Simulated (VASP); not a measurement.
# PbF2 (Fluorocronite): structure and properties in VASP, part 3 of 3

Wanted: the relaxed cell of PbF2 (Fluorocronite) and its properties. The start is a cell from a database of measured crystal structures.

VASP 6.6.1; rev-vdW-DF2; plane waves and PAW (Pb_d, F).

So far, gap on the k-mesh (eV): step 2 (relaxing cell and atoms (rev-vdW-DF2)) 4.40; step 5 (density of states (rev-vdW-DF2)) 4.41. The relaxed cell has a = 5.940 Å (conventional setting).

## 6. Optical spectrum (rev-vdW-DF2)

LOPTICS sums transitions from filled to empty bands. NBANDS is raised for it.

File INCAR:

```
SYSTEM = PbF2
PREC = Accurate
ENCUT = 520
EDIFF = 1E-06
NELM = 100
ISMEAR = 0
SIGMA = 0.05
LREAL = .FALSE.
ALGO = Normal
GGA = MK
AGGAC = 0
LUSE_VDW = .TRUE.
PARAM1 = 0.1234
PARAM2 = 0.711357
ZAB_VDW = -1.8867
LASPH = .TRUE.
NBANDS = 38
LORBIT = 11
LWAVE = .FALSE.
LCHARG = .FALSE.
KPAR = 2
LOPTICS = .TRUE.
NEDOS = 1500
CSHIFT = 0.1
```

File POSCAR:

```
PbF2
1.0
    0.0000000000      2.9698500000      2.9698500000
    2.9698500000      0.0000000000      2.9698500000
    2.9698500000      2.9698500000      0.0000000000
Pb F
1 2
Direct
    0.0000000000      0.0000000000      0.0000000000
    0.2500000000      0.2500000000      0.2500000000
    0.7500000000      0.7500000000      0.7500000000
```

File KPOINTS:

```
Automatic mesh
0
Gamma
11 11 11
0 0 0
```

PAW data sets: Pb_d and F (PBE family, release 64).

Run with:

```sh
$ mpirun -np 2 vasp_std
```

Output:

```text
[... set-up lines as in an earlier step ...]
 entering main loop
       N       E                     dE             d eps       ncg     rms          rms(c)
DAV:   1     0.297329867513E+03    0.29733E+03   -0.12327E+04  4430   0.836E+02
DAV:   2     0.193342325662E+02   -0.27800E+03   -0.24981E+03  4468   0.288E+02
DAV:   3    -0.945226996569E+01   -0.28787E+02   -0.28373E+02  5086   0.858E+01
DAV:   4    -0.102193664189E+02   -0.76710E+00   -0.76644E+00  5110   0.139E+01
DAV:   5    -0.102358322727E+02   -0.16466E-01   -0.16464E-01  5382   0.219E+00    0.794E+00
DAV:   6    -0.832432390501E+01    0.19115E+01   -0.54999E+00  6278   0.128E+01    0.263E+00
DAV:   7    -0.830655275024E+01    0.17771E-01   -0.35101E-01  4858   0.233E+00    0.157E+00
DAV:   8    -0.828963575503E+01    0.16917E-01   -0.12903E-01  4988   0.210E+00    0.773E-01
DAV:   9    -0.828274601839E+01    0.68897E-02   -0.17423E-02  4918   0.630E-01    0.119E-01
DAV:  10    -0.828300882705E+01   -0.26281E-03   -0.82875E-04  4838   0.215E-01    0.488E-02
DAV:  11    -0.828291832637E+01    0.90501E-04   -0.15814E-04  5794   0.841E-02    0.142E-02
DAV:  12    -0.828291752921E+01    0.79716E-06   -0.15203E-05  5012   0.229E-02    0.584E-03
DAV:  13    -0.828291611007E+01    0.14191E-05   -0.26637E-06  4372   0.867E-03    0.153E-03
DAV:  14    -0.828291611241E+01   -0.23342E-08   -0.25373E-07  3058   0.334E-03
   1 F= -.82829161E+01 E0= -.82829161E+01  d E =-.129994E-10
 optical routines
 imaginary and real dielectric function
 recalculating local potential from charge density
 direction            1
 direction            2
 direction            3
```

Run time: 74 s. Hardware: 2 MPI ranks of Intel Xeon 6975P-C (Granite Rapids), shared host; peak memory 0.99 GiB.

OUTCAR, selected parts (step 6):

```text
   k-points           NKPTS =     56   k-points in BZ     NKDIM =     56   number of bands    NBANDS=     38

   NELECT =      28.0000    total number of electrons

 E-fermi :   1.8030

 k-point     1 :       0.0000    0.0000    0.0000
  band No.  band energies     occupation
    ...
     10      -0.8118      2.00000
     11      -0.8118      2.00000
     12      -0.3200      2.00000
     13      -0.3200      2.00000
     14      -0.3200      2.00000
     15       8.3203      0.00000
     16       8.3203      0.00000
     17       8.3203      0.00000
     18      11.8795      0.00000
     19      16.7275      0.00000
    ...

  Total        0.0224260      0.0224260      0.0224260      0.0000000      0.0000000      0.0000000
  in kB        0.6858498      0.6858498      0.6858498      0.0000000      0.0000000      0.0000000
  external PRESSURE =       0.6858498 kB  Pullay stress =       0.0000000 kB

 POSITION                                       TOTAL-FORCE (eV/Angst)
 -----------------------------------------------------------------------------------
      0.00000      0.00000      0.00000        -0.000000     -0.000000      0.000000
      1.48493      1.48493      1.48493         0.000000      0.000000      0.000000
      4.45477      4.45477      4.45477        -0.000000     -0.000000     -0.000000
 -----------------------------------------------------------------------------------
    total drift:                                0.000000     -0.000000      0.000000

  FREE ENERGIE OF THE ION-ELECTRON SYSTEM (eV)
  ---------------------------------------------------
  free  energy   TOTEN  =        -8.2829161124 eV

  energy  without entropy=       -8.2829161124  energy(sigma->0) =       -8.28291611

Total vdW correction in eV:      5.4910192

Total vdW correction in eV:      5.4910192

 plasma frequency squared (from intraband transitions) (eV^2)
  --------------------------------------------------------------------------------------
       0.000       0.000      -0.000
      -0.000       0.000      -0.000
       0.000      -0.000       0.000

[... 8 parts as in an earlier step ...]

[... 8 further parts left out ...]
```

These are independent-particle spectra without excitons or local fields, and fine structure depends on the mesh and on CSHIFT.

This step gave:

```yaml
scf_cycles: 14
bands: 38
fermi_energy: 1.803 eV
pressure: 0.06858 GPa
```

The imaginary dielectric function, xx has structure finer than the step of the table below, so its rows give means over 1 eV, whole bins alone (the curve runs from 0 to 25.0 eV). Peaks (eV: height): 5.4: 5.82, 7.0: 5.66, 7.8: 6.47, 9.4: 4.26, 10.9: 2.33, 19.3: 1.58, 21.9: 1.68.

Imaginary dielectric function, xx against photon energy; means over each step:

| photon energy (eV) | imaginary dielectric function, xx |
| --- | --- |
| 1 | 0.0100 |
| 2 | 0.0239 |
| 3 | 0.0517 |
| 4 | 0.178 |
| 5 | 3.13 |
| 6 | 3.35 |
| 7 | 4.39 |
| 8 | 4.53 |
| 9 | 2.82 |
| 10 | 2.15 |
| 11 | 1.71 |
| 12 | 0.923 |
| 13 | 1.37 |
| 14 | 0.809 |
| 15 | 0.335 |
| 16 | 0.865 |
| 17 | 1.34 |
| 18 | 1.23 |
| 19 | 1.38 |
| 20 | 0.884 |
| 21 | 0.897 |
| 22 | 1.06 |
| 23 | 0.356 |
| 24 | 0.310 |

Table of real dielectric function, xx by photon energy:

| photon energy (eV) | real dielectric function, xx |
| --- | --- |
| 0 | 3.59 |
| 1 | 3.64 |
| 2 | 3.80 |
| 3 | 4.14 |
| 4 | 4.97 |
| 5 | 7.56 |
| 6 | 3.75 |
| 7 | 2.81 |
| 8 | -0.238 |
| 9 | 1.50 |
| 10 | -0.312 |
| 11 | -0.115 |
| 12 | 0.521 |
| 13 | 0.517 |
| 14 | 0.119 |
| 15 | 0.835 |
| 16 | 1.58 |
| 17 | 1.06 |
| 18 | 0.784 |
| 19 | 0.775 |
| 20 | 0.136 |
| 21 | 0.943 |
| 22 | -0.435 |
| 23 | 0.300 |
| 24 | 0.499 |

The mean of ε2 over directions passes 5 % of its top at 4.43 eV, against a least direct gap of 4.59 eV on this mesh; what lies under the gap is the tail of the broadening by CSHIFT.

## 7. Dielectric tensor and Born charges (rev-vdW-DF2)

The response to a static field gives the electronic dielectric tensor and the Born charges. It needs tightly converged orbitals, hence the small EDIFF.

File INCAR:

```
SYSTEM = PbF2
PREC = Accurate
ENCUT = 520
EDIFF = 1E-07
NELM = 100
ISMEAR = 0
SIGMA = 0.01
LREAL = .FALSE.
ALGO = Normal
GGA = MK
AGGAC = 0
LUSE_VDW = .TRUE.
PARAM1 = 0.1234
PARAM2 = 0.711357
ZAB_VDW = -1.8867
LASPH = .TRUE.
NBANDS = 20
LORBIT = 11
LWAVE = .FALSE.
LCHARG = .FALSE.
LCALCEPS = .TRUE.
LPEAD = .TRUE.
```

POSCAR is that of step 6.

File KPOINTS:

```
Automatic mesh
0
Gamma
6 6 6
0 0 0
```

Run with:

```sh
$ mpirun -np 2 vasp_std
```

Output:

```text
[... set-up lines as in an earlier step ...]
 entering main loop
       N       E                     dE             d eps       ncg     rms          rms(c)
DAV:   1     0.320793741878E+03    0.32079E+03   -0.15043E+04   644   0.162E+03
DAV:   2     0.168524304567E+02   -0.30394E+03   -0.28929E+03   724   0.446E+02
DAV:   3    -0.943043948237E+01   -0.26283E+02   -0.26034E+02   744   0.141E+02
DAV:   4    -0.102104934344E+02   -0.78005E+00   -0.77948E+00   752   0.259E+01
DAV:   5    -0.102347895348E+02   -0.24296E-01   -0.24293E-01   764   0.463E+00    0.792E+00
DAV:   6    -0.831946537759E+01    0.19153E+01   -0.92568E+00   872   0.242E+01    0.269E+00
DAV:   7    -0.830294542512E+01    0.16520E-01   -0.45423E-01   660   0.425E+00    0.153E+00
DAV:   8    -0.828563364791E+01    0.17312E-01   -0.10628E-01   708   0.363E+00    0.509E-01
DAV:   9    -0.828255173890E+01    0.30819E-02   -0.18323E-02   800   0.102E+00    0.960E-02
DAV:  10    -0.828282545327E+01   -0.27371E-03   -0.85103E-04   696   0.319E-01    0.278E-02
DAV:  11    -0.828279619746E+01    0.29256E-04   -0.85177E-05   816   0.821E-02    0.751E-03
DAV:  12    -0.828279665763E+01   -0.46017E-06   -0.20505E-05   756   0.424E-02    0.721E-03
DAV:  13    -0.828279553136E+01    0.11263E-05   -0.51842E-06   916   0.228E-02    0.693E-04
DAV:  14    -0.828279553782E+01   -0.64615E-08   -0.24184E-07   684   0.417E-03
       N       E                     dE             d eps       ncg     rms          rms(c)
SDA:   1    -0.828279553704E+01   -0.82828E+01   -0.39030E-09  1360   0.976E-09   0.000E+00
DMP:   2    -0.828279553643E+01    0.61709E-09   -0.57812E-09  1360   0.127E-08   0.448E-09
 final diagonalization occupied
 p_tot=( -0.937E-09 -0.121E-08 -0.107E-08 )
       N       E                     dE             d eps       ncg     rms          rms(c)
 p_tot=( -0.937E-09 -0.121E-08 -0.107E-08 )
dp_tot=(  0.000E+00  0.000E+00  0.000E+00 )  diag[e(oo)]=(  1.00000    ---      ---   )
SDA:   1    -0.828279553672E+01    0.32924E-09   -0.29287E-04  1360   0.732E-04   0.000E+00
 p_tot=(  0.293E-02  0.101E-06  0.101E-06 )
dp_tot=(  0.293E-02  0.102E-06  0.102E-06 )  diag[e(oo)]=(  2.01158    ---      ---   )
DMP:   2    -0.828281650886E+01   -0.20972E-04   -0.14346E-04  1360   0.194E-04   0.316E-04
 p_tot=(  0.572E-02  0.192E-06  0.192E-06 )
dp_tot=(  0.572E-02  0.193E-06  0.193E-06 )  diag[e(oo)]=(  2.97433    ---      ---   )
DMP:   3    -0.828282462340E+01   -0.81145E-05   -0.44961E-05  1360   0.880E-05   0.471E-05
 p_tot=(  0.708E-02  0.231E-06  0.231E-06 )
dp_tot=(  0.708E-02  0.232E-06  0.232E-06 )  diag[e(oo)]=(  3.44447    ---      ---   )
DMP:   4    -0.828282694318E+01   -0.23198E-05   -0.22919E-05  1360   0.554E-05   0.358E-06
 p_tot=(  0.731E-02  0.232E-06  0.232E-06 )
dp_tot=(  0.731E-02  0.233E-06  0.233E-06 )  diag[e(oo)]=(  3.52658    ---      ---   )
DMP:   5    -0.828282810590E+01   -0.11627E-05   -0.10404E-05  1360   0.256E-05   0.750E-07
 p_tot=(  0.714E-02  0.221E-06  0.221E-06 )
dp_tot=(  0.714E-02  0.222E-06  0.222E-06 )  diag[e(oo)]=(  3.46712    ---      ---   )
DMP:   6    -0.828282855164E+01   -0.44574E-06   -0.42928E-06  1360   0.127E-05  -0.370E-06
 p_tot=(  0.697E-02  0.213E-06  0.213E-06 )
dp_tot=(  0.697E-02  0.214E-06  0.214E-06 )  diag[e(oo)]=(  3.40739    ---      ---   )
DMP:   7    -0.828282871353E+01   -0.16190E-06   -0.27126E-06  1360   0.815E-06  -0.263E-06
 p_tot=(  0.688E-02  0.212E-06  0.211E-06 )
dp_tot=(  0.688E-02  0.213E-06  0.212E-06 )  diag[e(oo)]=(  3.37486    ---      ---   )
DMP:   8    -0.828282886194E+01   -0.14840E-06   -0.20073E-06  1360   0.470E-06   0.606E-07
 p_tot=(  0.682E-02  0.212E-06  0.212E-06 )
dp_tot=(  0.682E-02  0.213E-06  0.213E-06 )  diag[e(oo)]=(  3.35642    ---      ---   )
DMP:   9    -0.828282898033E+01   -0.11839E-06   -0.10623E-06  1360   0.218E-06   0.918E-07
 p_tot=(  0.678E-02  0.211E-06  0.211E-06 )
dp_tot=(  0.678E-02  0.213E-06  0.213E-06 )  diag[e(oo)]=(  3.34166    ---      ---   )
DMP:  10    -0.828282904117E+01   -0.60843E-07   -0.51965E-07  1360   0.110E-06   0.392E-07
 final diagonalization full
 p_tot=(  0.674E-02  0.210E-06  0.210E-06 )
dp_tot=(  0.674E-02  0.211E-06  0.211E-06 )  diag[e(oo)]=(  3.32833    ---      ---   )
       N       E                     dE             d eps       ncg     rms          rms(c)
SDA:   1    -0.828279553548E+01    0.33445E-04   -0.23811E-09  1360   0.595E-09   0.000E+00
DMP:   2    -0.828279553726E+01   -0.17794E-08   -0.98989E-10  1360   0.347E-09  -0.260E-09
 final diagonalization occupied
 p_tot=( -0.592E-09 -0.853E-09 -0.117E-08 )
       N       E                     dE             d eps       ncg     rms          rms(c)
 p_tot=( -0.592E-09 -0.853E-09 -0.117E-08 )
dp_tot=(  0.000E+00  0.000E+00  0.000E+00 )  diag[e(oo)]=(    ---    1.00000    ---   )
SDA:   1    -0.828279553730E+01   -0.18185E-08   -0.29287E-04  1360   0.732E-04   0.000E+00
 p_tot=(  0.306E-07  0.293E-02  0.515E-07 )
dp_tot=(  0.312E-07  0.293E-02  0.526E-07 )  diag[e(oo)]=(    ---    2.01158    ---   )
DMP:   2    -0.828281650918E+01   -0.20972E-04   -0.14346E-04  1360   0.194E-04   0.316E-04
 p_tot=(  0.137E-06  0.572E-02  0.158E-06 )
dp_tot=(  0.138E-06  0.572E-02  0.159E-06 )  diag[e(oo)]=(    ---    2.97433    ---   )
DMP:   3    -0.828282462404E+01   -0.81149E-05   -0.44960E-05  1360   0.880E-05   0.471E-05
 p_tot=(  0.218E-06  0.708E-02  0.229E-06 )
dp_tot=(  0.218E-06  0.708E-02  0.230E-06 )  diag[e(oo)]=(    ---    3.44447    ---   )
DMP:   4    -0.828282694364E+01   -0.23196E-05   -0.22919E-05  1360   0.554E-05   0.358E-06
 p_tot=(  0.240E-06  0.731E-02  0.243E-06 )
dp_tot=(  0.241E-06  0.731E-02  0.244E-06 )  diag[e(oo)]=(    ---    3.52658    ---   )
DMP:   5    -0.828282810558E+01   -0.11619E-05   -0.10403E-05  1360   0.256E-05   0.751E-07
 p_tot=(  0.228E-06  0.714E-02  0.228E-06 )
dp_tot=(  0.229E-06  0.714E-02  0.229E-06 )  diag[e(oo)]=(    ---    3.46712    ---   )
DMP:   6    -0.828282855179E+01   -0.44621E-06   -0.42927E-06  1360   0.127E-05  -0.370E-06
 p_tot=(  0.214E-06  0.697E-02  0.213E-06 )
dp_tot=(  0.215E-06  0.697E-02  0.214E-06 )  diag[e(oo)]=(    ---    3.40739    ---   )
DMP:   7    -0.828282871364E+01   -0.16185E-06   -0.27126E-06  1360   0.815E-06  -0.263E-06
 p_tot=(  0.210E-06  0.688E-02  0.209E-06 )
dp_tot=(  0.211E-06  0.688E-02  0.211E-06 )  diag[e(oo)]=(    ---    3.37486    ---   )
DMP:   8    -0.828282886171E+01   -0.14808E-06   -0.20072E-06  1360   0.470E-06   0.606E-07
 p_tot=(  0.212E-06  0.682E-02  0.211E-06 )
dp_tot=(  0.213E-06  0.682E-02  0.212E-06 )  diag[e(oo)]=(    ---    3.35642    ---   )
DMP:   9    -0.828282898035E+01   -0.11864E-06   -0.10623E-06  1360   0.218E-06   0.918E-07
 p_tot=(  0.213E-06  0.678E-02  0.212E-06 )
dp_tot=(  0.213E-06  0.678E-02  0.213E-06 )  diag[e(oo)]=(    ---    3.34166    ---   )
DMP:  10    -0.828282904117E+01   -0.60814E-07   -0.51964E-07  1360   0.110E-06   0.392E-07
 final diagonalization full
 p_tot=(  0.211E-06  0.674E-02  0.211E-06 )
dp_tot=(  0.212E-06  0.674E-02  0.212E-06 )  diag[e(oo)]=(    ---    3.32833    ---   )
       N       E                     dE             d eps       ncg     rms          rms(c)
SDA:   1    -0.828279553620E+01    0.33444E-04   -0.29902E-10  1360   0.748E-10   0.000E+00
DMP:   2    -0.828279553704E+01   -0.84856E-09   -0.16564E-10  1360   0.404E-10   0.263E-11
 final diagonalization occupied
 p_tot=( -0.170E-09 -0.101E-09  0.583E-10 )
       N       E                     dE             d eps       ncg     rms          rms(c)
 p_tot=( -0.170E-09 -0.101E-09  0.583E-10 )
dp_tot=(  0.000E+00  0.000E+00  0.000E+00 )  diag[e(oo)]=(    ---      ---    1.00000 )
SDA:   1    -0.828279553705E+01   -0.85674E-09   -0.29287E-04  1360   0.732E-04   0.000E+00
 p_tot=(  0.589E-07  0.598E-07  0.293E-02 )
dp_tot=(  0.590E-07  0.599E-07  0.293E-02 )  diag[e(oo)]=(    ---      ---    2.01158 )
DMP:   2    -0.828281650952E+01   -0.20972E-04   -0.14346E-04  1360   0.194E-04   0.316E-04
 p_tot=(  0.160E-06  0.160E-06  0.572E-02 )
dp_tot=(  0.160E-06  0.161E-06  0.572E-02 )  diag[e(oo)]=(    ---      ---    2.97433 )
DMP:   3    -0.828282462391E+01   -0.81144E-05   -0.44959E-05  1360   0.880E-05   0.471E-05
 p_tot=(  0.224E-06  0.224E-06  0.708E-02 )
dp_tot=(  0.224E-06  0.224E-06  0.708E-02 )  diag[e(oo)]=(    ---      ---    3.44447 )
DMP:   4    -0.828282694415E+01   -0.23202E-05   -0.22919E-05  1360   0.554E-05   0.358E-06
 p_tot=(  0.238E-06  0.238E-06  0.731E-02 )
dp_tot=(  0.238E-06  0.238E-06  0.731E-02 )  diag[e(oo)]=(    ---      ---    3.52658 )
DMP:   5    -0.828282810543E+01   -0.11613E-05   -0.10403E-05  1360   0.256E-05   0.751E-07
 p_tot=(  0.225E-06  0.225E-06  0.714E-02 )
dp_tot=(  0.226E-06  0.226E-06  0.714E-02 )  diag[e(oo)]=(    ---      ---    3.46712 )
DMP:   6    -0.828282855169E+01   -0.44625E-06   -0.42927E-06  1360   0.127E-05  -0.370E-06
 p_tot=(  0.214E-06  0.213E-06  0.697E-02 )
dp_tot=(  0.214E-06  0.214E-06  0.697E-02 )  diag[e(oo)]=(    ---      ---    3.40739 )
DMP:   7    -0.828282871389E+01   -0.16220E-06   -0.27126E-06  1360   0.815E-06  -0.263E-06
 p_tot=(  0.211E-06  0.210E-06  0.688E-02 )
dp_tot=(  0.211E-06  0.211E-06  0.688E-02 )  diag[e(oo)]=(    ---      ---    3.37486 )
DMP:   8    -0.828282886160E+01   -0.14771E-06   -0.20072E-06  1360   0.470E-06   0.606E-07
 p_tot=(  0.212E-06  0.212E-06  0.682E-02 )
dp_tot=(  0.212E-06  0.212E-06  0.682E-02 )  diag[e(oo)]=(    ---      ---    3.35642 )
DMP:   9    -0.828282898029E+01   -0.11869E-06   -0.10623E-06  1360   0.218E-06   0.918E-07
 p_tot=(  0.212E-06  0.212E-06  0.678E-02 )
dp_tot=(  0.212E-06  0.212E-06  0.678E-02 )  diag[e(oo)]=(    ---      ---    3.34166 )
DMP:  10    -0.828282904122E+01   -0.60934E-07   -0.51963E-07  1360   0.110E-06   0.392E-07
 final diagonalization full
 p_tot=(  0.211E-06  0.211E-06  0.674E-02 )
dp_tot=(  0.211E-06  0.211E-06  0.674E-02 )  diag[e(oo)]=(    ---      ---    3.32833 )
   1 F= -.82828290E+01 E0= -.82828290E+01  d E =-.673821E-23
```

Elapsed: 9.4 min, on 2 MPI ranks; peak memory 0.82 GiB; 16 min of CPU time.

From OUTCAR (step 7):

```text
   k-points           NKPTS =     16   k-points in BZ     NKDIM =     16   number of bands    NBANDS=     20

   NELECT =      28.0000    total number of electrons

            Ionic dipole moment: p[ion]=(     0.00000     0.00000     0.00000 ) |e| Angst

 Total electronic dipole moment: p[elc]=(     0.00000     0.00000     0.00674 ) |e| Angst

 MACROSCOPIC STATIC DIELECTRIC TENSOR (including local field effects)
 ------------------------------------------------------
           3.328330    -0.000000     0.000000
          -0.000000     3.328330     0.000000
          -0.000000    -0.000000     3.328330
 ------------------------------------------------------

 PIEZOELECTRIC TENSOR (including local field effects) (C/m^2)
          XX          YY          ZZ          XY          YZ          ZX
  --------------------------------------------------------------------------------
  x     0.00000     0.00000     0.00000     0.00000     0.00000     0.00000
  y     0.00000     0.00000     0.00000     0.00000     0.00000     0.00000
  z     0.00000     0.00000     0.00000     0.00000     0.00000     0.00000

 BORN EFFECTIVE CHARGES (including local field effects) (in |e|, cummulative output)
 ---------------------------------------------------------------------------------
 ion    1
    1     3.18399    -0.00000     0.00000
    2    -0.00000     3.18399     0.00000
    3    -0.00000     0.00000     3.18399
 ion    2
    1    -1.59199     0.00000     0.00000
    2     0.00000    -1.59199     0.00000
    3     0.00000     0.00000    -1.59199
 ion    3
    1    -1.59199     0.00000    -0.00000
    2     0.00000    -1.59199    -0.00000
    3     0.00000     0.00000    -1.59199

Total vdW correction in eV:      5.4910255

  Total        0.0245791      0.0245791      0.0245791      0.0000000      0.0000000     -0.0000000
  in kB        0.7516987      0.7516987      0.7516987      0.0000000      0.0000000     -0.0000000
  external PRESSURE =       0.7516987 kB  Pullay stress =       0.0000000 kB

 POSITION                                       TOTAL-FORCE (eV/Angst)
 -----------------------------------------------------------------------------------
      0.00000      0.00000      0.00000        -0.000000     -0.000000      0.000000
      1.48493      1.48493      1.48493        -0.000000     -0.000000     -0.000000
      4.45477      4.45477      4.45477         0.000000      0.000000      0.000000
 -----------------------------------------------------------------------------------
    total drift:                                0.000000     -0.000000      0.000000

Total vdW correction in eV:      5.4910255

[... 6 parts as in an earlier step ...]

[... 4 further parts left out ...]
```

Energies printed during the response cycles are not total energies of the cell.

This step gave:

```
bands                : 20
irreducible k-points : 16
```

Electronic dielectric tensor with local fields:

```
3.33 0.00 0.00
0.00 3.33 0.00
0.00 0.00 3.33
```

Born effective charge (e), principal values of the symmetric part by kind of site:

| atom | atoms with these values | low | middle | high | mean |
| --- | --- | --- | --- | --- | --- |
| Pb1 | 1 | 3.18 | 3.18 | 3.18 | 3.18 |
| F2 | 2 | -1.59 | -1.59 | -1.59 | -1.59 |

In full for Pb1:

```
3.18 0.00 0.00
0.00 3.18 0.00
0.00 0.00 3.18
```

The Born charges sum to zero; the printed set may have that rule imposed, so this is no test. The mean Born charge of F, -1.59 e, exceeds its nominal -1, the mark of charge that flows along bonds as atoms move.

## 8. Results

```yaml
relaxed_volume: 17.46 Å³/atom
relaxed_conventional_cell_a_b_c: 5.940, 5.940, 5.940 Å
space_group_after_relaxing_within_0p02_a: Fm-3m (No. 225)
band_gap: 4.40 eV, indirect (least direct gap of that run 4.56 eV)
gap_among_the_points_of_the_dos_mesh_alone_an_upper_bound: 4.41 eV
strongest_peak_of_eps_2_mean_over_directions: 7.80 eV
eps_1_at_zero_frequency_no_local_fields_mean: 3.59
electronic_dielectric_constant_mean: 3.33
```

**Reading.** With rev-vdW-DF2, PbF2 (Fluorocronite) relaxes to 17.46 Å³/atom in space group Fm-3m (held by the symmetry of the run) and has an indirect gap of 4.40 eV. Against the listed cell the volume lies under 0.05 %. Band structure (rev-vdW-DF2): On this path the gap is indirect, 4.40 eV, with the valence top at W and the conduction bottom at X. The least direct gap is 4.56 eV. Dielectric tensor and Born charges (rev-vdW-DF2): The electronic dielectric tensor with local fields is isotropic, 3.33. Dielectric tensor and Born charges (rev-vdW-DF2): Mean Born effective charge: Pb1 3.18, F2 -1.59 e. Spin-orbit coupling is left out, and with elements this heavy it would split and shift bands near the edges, and it can change the kind of a small gap. No search among competing phases was made, and a listed structure need not be the one stable at ambient conditions. All values are for a static lattice at zero temperature.

[Lines on the potential files, build, host, timing and source positions are cut from VASP's logs without a mark.]

[Logs are printed without paths, hosts, clocks, repeated set-up lines and the standing remarks that a program may print on its own settings, such as how far it seeks lower states.]

[Hosts, paths, dates, database ids (printed as entryN), source tags and the programs' standing remarks are cut or masked in the printed files.]

[A measured line is paired with the nearest computed mode of its activity, which favours agreement.]

[In band tables of VASP the shares of atoms and orbitals are scaled to a sum of 1 inside the atoms' spheres.]
